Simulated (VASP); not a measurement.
## LiBr (rock salt): computed properties

All values below come from r2SCAN meta-GGA, VASP's PBE PAW potentials (set 64) (plane waves; VASP).

For LiBr, the space group comes out as Fm-3m (225) and the cell is a = b = c = 5.4585 Å, α = β = γ = 90.00°. The volume per atom is 20.33 Å³/atom and the band gap (over mesh and band path) is 5.99 eV. The smallest direct gap (over mesh and band path) is 5.99 eV. The band-edge character without spin-orbit coupling is indirect, K-Γ at 0.78 to Γ and the band gap with spin-orbit coupling is 5.81 eV. The density comes out as 3.55 g/cm³ and the mean ε∞ (independent particles) is 3.41.

LiBr has the cubic space group Fm-3m (No. 225), the rock salt structure, Pearson symbol cF8. Lattice parameters: a = b = c = 5.4585 Å, α = β = γ = 90.00°. Li on 4a has 6 Br at 2.729 Å (octahedral). Br on 4b is coordinated by 6 Li at 2.729 Å (octahedral). (Neighbours: up to the widest gap in distance over summed covalent radii, below 1.35, at either atom; cation-cation and far metal-metal contacts left out.)
(The calculation used a cell of 2 atoms; values per cell refer to that cell.)

Measured: gap 7.60 eV (computed value off by -1.61 eV), as given by Abedi et al., (2022), arXiv:2211.14644.

The compound is LiBr in the rock salt structure. It was relaxed first. Symmetry was kept, so distortions that lower it aren't found.
